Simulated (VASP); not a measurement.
# LiMg2 (Cmcm) in VASP: single point with r2SCAN

Aim: the single point of LiMg2 with r2SCAN.

Everything below comes from runs of VASP 6.6.1. Logs are shortened: lines on timing, memory, paths and dates and some standing lists are left out, and cuts for length are marked.

## (1) The cell of the first run

The typed cell holds 6 atoms: a = 5.880 Å, b = 5.880 Å, c = 4.974 Å, α = 90.00°, β = 90.00°, γ = 50.11°.

## (2) Single point, r2SCAN (21.99 Å³/atom)

The input, POSCAR:

```
LiMg2
1.0
    5.3264448444     -2.4902344127      0.0000000000
    5.3264448444      2.4902344127      0.0000000000
    0.0000000000      0.0000000000      4.9740476632
Li Mg
2 4
Direct
    0.7501330801      0.2498669199      0.7500000000
    0.2498669199      0.7501330801      0.2500000000
    0.4103126278      0.9099585582      0.7500000000
    0.0900414418      0.5896873722      0.7500000000
    0.9099585582      0.4103126278      0.2500000000
    0.5896873722      0.0900414418      0.2500000000
```

The input, INCAR.step1:

```
PREC = Accurate ; ENCUT = 520
ISMEAR = 0 ; SIGMA = 0.1
LREAL = F ; LASPH = T
NELM = 100 ; NBANDS = 16
GGA = PE ; ALGO = Normal
EDIFF = 1E-4 ; LWAVE = T
LCHARG = F
```

The input, INCAR.step2:

```
PREC = Accurate ; ENCUT = 520
EDIFF = 1E-6 ; ISMEAR = 0
SIGMA = 0.1 ; LREAL = F
LASPH = T ; NELM = 100
ALGO = Normal ; ISIF = 2
LWAVE = F ; LCHARG = F
METAGGA = R2SCAN ; LMIXTAU = T
NBANDS = 16 ; ISTART = 1
```

The input, KPOINTS:

```
Automatic mesh
0
Gamma
  8 8 8
```

Potentials or basis: VASP PAW PBE potentials, release 64 (Li_sv, Mg).

Run with:

```console
$ cat potpaw_PBE.64/Li_sv/POTCAR potpaw_PBE.64/Mg/POTCAR > POTCAR
$ cp INCAR.step1 INCAR
$ mpirun -np 1 vasp_std > vasp.out
$ cp INCAR.step2 INCAR
$ mpirun -np 1 vasp_std > vasp.out
```

OUTCAR:

```text
PREC = Accurate
   ENCUT = 520
   EDIFF = 1E-6
   ISMEAR = 0
   LREAL = F
   LASPH = T
   NELM = 100
   ISIF = 2
   METAGGA = R2SCAN
   ISTART = 1

 ion  position               nearest neighbor table
   1  0.750  0.250  0.750-   5 3.02   6 3.02   5 3.02   6 3.02   3 3.02   4 3.02   4 3.02   3 3.02

   2  0.250  0.750  0.250-   3 3.02   4 3.02   3 3.02   4 3.02   5 3.02   6 3.02   5 3.02   6 3.02

   3  0.410  0.910  0.750-   2 3.02   2 3.02   1 3.02   1 3.02   6 3.14   6 3.14   4 3.14   4 3.14
                             4 3.41   5 3.52   5 3.52   5 3.52   5 3.52
   4  0.090  0.590  0.750-   2 3.02   2 3.02   1 3.02   1 3.02   5 3.14   5 3.14   3 3.14   3 3.14
                             3 3.41   6 3.52   6 3.52   6 3.52   6 3.52
   5  0.910  0.410  0.250-   1 3.02   1 3.02   2 3.02   2 3.02   4 3.14   4 3.14   6 3.14   6 3.14
                             6 3.41   3 3.52   3 3.52   3 3.52   3 3.52
   6  0.590  0.090  0.250-   1 3.02   1 3.02   2 3.02   2 3.02   3 3.14   3 3.14   5 3.14   5 3.14
                             5 3.41   4 3.52   4 3.52   4 3.52   4 3.52

  LATTYP: Found a base centered orthorhombic cell.
 ALAT       =     4.9804688254
 B/A-ratio  =     2.1389331130
 C/A-ratio  =     0.9987107314

  Lattice vectors:

 A1 = (  -5.3264448444,  -2.4902344127,   0.0000000000)
 A2 = (   5.3264448444,  -2.4902344127,   0.0000000000)
 A3 = (   0.0000000000,   0.0000000000,   4.9740476632)

Analysis of symmetry for initial positions (statically):
=====================================================================
 Subroutine PRICEL returns:
 Original cell was already a primitive cell.

 Routine SETGRP: Setting up the symmetry group for a
 base centered orthorhombic supercell.

 Subroutine GETGRP returns: Found  8 space group operations
 (whereof  4 operations were pure point group operations)
 out of a pool of  8 trial point group operations.

The static configuration has the point symmetry C_2h.
 The point group associated with its full space group is D_2h.

Analysis of symmetry for dynamics (positions and initial velocities):
=====================================================================
 Subroutine PRICEL returns:
 Original cell was already a primitive cell.

 Routine SETGRP: Setting up the symmetry group for a
 base centered orthorhombic supercell.

 Subroutine GETGRP returns: Found  8 space group operations
 (whereof  4 operations were pure point group operations)
 out of a pool of  8 trial point group operations.

The dynamic configuration has the point symmetry C_2h.
 The point group associated with its full space group is D_2h.
[... 108 lines left out ...]
   LREAL  =      F    real-space projection
   EDIFFG = 0.1E-04   stopping-criterion for IOM
   NSW    =      0    number of steps for IOM
   IBRION =     -1    ionic relax: 0-MD 1-quasi-New 2-CG
   NFREE  =      0    steps in history (QN), initial steepest desc. (CG)
   ISIF   =      2    stress and relaxation
   ISYM   =      2    0-nonsym 1-usesym 2-fastsym
   POTIM  = 0.5000    time-step for ionic-motion
   TEBEG  =    0.0;   TEEND  =   0.0 temperature during run
   PSTRESS=    0.0 pullay stress
   NELECT =      14.0000    total number of electrons
   NUPDOWN=      -1.0000    fix difference up-down
   EMIN   =  10.00;   EMAX   =-10.00  energy-range for DOS
   EFERMI =   0.00;   METHOD = LEGACY
   ISMEAR =     0;   SIGMA  =   0.10  broadening in eV -4-tet -1-fermi 0-gaus
   EFERMI_NEDOS =   21; number of points for ismear=-14 and -15
   IALGO  =     38    algorithm
   IMIX   =      4    mixing-type and parameters
     AMIX     =   0.40;   BMIX     =  1.00
     AMIX_MAG =   1.60;   BMIX_MAG =  1.00
  volume/ion in A,a.u.               =      21.99       148.41
  Fermi-wavevector in a.u.,A,eV,Ry     =   0.775018  1.464571  8.172373  0.600652
  Thomas-Fermi vector in A             =   1.877196
   LORBIT       =      0    0 simple, 1 ext, 2 COOP (PROOUT), +10 PAW based schemes
   METAGGA = R2SCAN    functional components
   LHFCALC =     F    Hartree Fock is set to
   AEXX    =    0.0000 exact exchange contribution
   IVDW    =     0    specifies the selected vdW correction
   LEPSILON=     F    determine dielectric tensor
   LRPA    =     F    only Hartree local field effects (RPA)
 non-spin polarized calculation
 Gauss-broadening in eV      SIGMA  =   0.10
  energy-cutoff  :      520.00
  volume of cell :      131.95
 maximum number of plane-waves:      3582
 NGX is ok and might be reduce to    48
   NGX = 21   NGY = 21   NGZ = 19

 number of electron      14.0000003 magnetization

 Free energy of the ion-electron system (eV)
  ---------------------------------------------------
  ext. energy  EPLUGINS =         0.00000000
  ---------------------------------------------------
  free energy    TOTEN  =       -21.69095833 eV

  energy without entropy =      -21.68215032  energy(sigma->0) =      -21.68655432

 E-fermi :   1.9076     XC(G=0):  -8.5985

 val. band max:        1.9052544990   @ k =   0.1250   0.0000   0.1250
 cond. band min:       1.9141487962   @ k =   0.3750   0.3750   0.3750
 fundamental gap:      0.0088942972
 Fermi energy:         1.9075908233

 k-point     1 :       0.0000    0.0000    0.0000
  band No.  band energies     occupation
      1     -46.0093      2.00000
      2     -46.0066      2.00000
      3      -4.4712      2.00000
      4       0.6853      2.00000
      5       0.9851      2.00000
      6       1.1426      2.00000
[... 433 lines left out ...]
      3      -3.9183      2.00000
      4      -0.3467      2.00000
      5       0.1510      2.00000
      6       0.5156      2.00000
[... 8 lines left out ...]
     15       7.3863      0.00000
     16       7.4369      0.00000

 [... further k-points ...]
[... 5 lines left out ...]
  --------------------------------------------------------------------------------------
  -------------------------------------------------------------------------------------
  Total       -1.4659827     -1.4727421     -1.5423597      0.0000000      0.0000000      0.0000000
  in kB      -17.8000745    -17.8821476    -18.7274501      0.0000000      0.0000000      0.0000000
  external PRESSURE =     -18.1365574 kB  Pullay stress =       0.0000000 kB

 VOLUME and BASIS-vectors are now :
 -----------------------------------------------------------------------------
  energy-cutoff  :      520.00
  volume of cell :      131.95
      direct lattice vectors                 reciprocal lattice vectors
     5.326444844 -2.490234413  0.000000000     0.093871243 -0.200784311  0.000000000
     5.326444844  2.490234413  0.000000000     0.093871243  0.200784311  0.000000000
     0.000000000  0.000000000  4.974047663     0.000000000  0.000000000  0.201043510

 POSITION                                       TOTAL-FORCE (eV/Angst)
 -----------------------------------------------------------------------------------
      5.32644     -1.24578      3.73054         0.000000      0.003032     -0.000000
      5.32644      1.24578      1.24351         0.000000     -0.003032      0.000000
      7.03235      1.24424      3.73054         0.008516      0.000704      0.000000
      3.62054      1.24424      3.73054        -0.008516      0.000704      0.000000
      7.03235     -1.24424      1.24351         0.008516     -0.000704     -0.000000
      3.62054     -1.24424      1.24351        -0.008516     -0.000704     -0.000000
 -----------------------------------------------------------------------------------
    total drift:                                0.000000     -0.000000     -0.000000

  FREE ENERGIE OF THE ION-ELECTRON SYSTEM (eV)
  ---------------------------------------------------
  free  energy   TOTEN  =       -21.6909583317 eV

  energy  without entropy=      -21.6821503158  energy(sigma->0) =      -21.68655432
```

Wall time 10 min (1 thread of Intel Xeon Platinum 8488C (Sapphire Rapids), shared host); peak memory 0.45 GiB.

Results:

```
Free energy            : -21.6910 eV
Largest force          : 0.009 eV/Å
Band gap on the k mesh : zero (bands 7 and 8 overlap by 3.11 eV)
```

Forces on the atoms (eV/Å):
```
Li   0.000  0.003  0.000
Li   0.000 -0.003  0.000
Mg   0.009  0.001  0.000
Mg  -0.009  0.001  0.000
Mg   0.009 -0.001  0.000
Mg  -0.009 -0.001  0.000
```

Levels at points of the mesh, in eV from the Fermi level:
```csv
k point,band 5,band 6,band 7,band 8,band 9,band 10
"(0.00, 0.00, 0.00)",-0.92,-0.76,0.28,0.34,0.52,1.06
"(0.50, 0.00, 0.00)",-1.79,-1.79,0.93,0.93,1.82,1.82
"(0.50, 0.50, 0.00)",-0.94,0.30,0.32,0.53,1.08,2.07
"(0.00, 0.00, 0.50)",0.25,0.25,0.30,0.30,1.78,1.78
"(0.50, 0.00, 0.50)",-2.76,-2.76,-0.96,-0.96,0.70,0.70
"(0.50, 0.50, 0.50)",-2.99,-2.99,0.59,0.59,1.87,1.87
```

Caveat: the cutoff is under 1.25 times the usual one of these potentials, so pressure, stress and relaxed cells hold a basis-set (Pulay) error; the PAW data sets were made with another functional, which shifts forces and pressure a little.
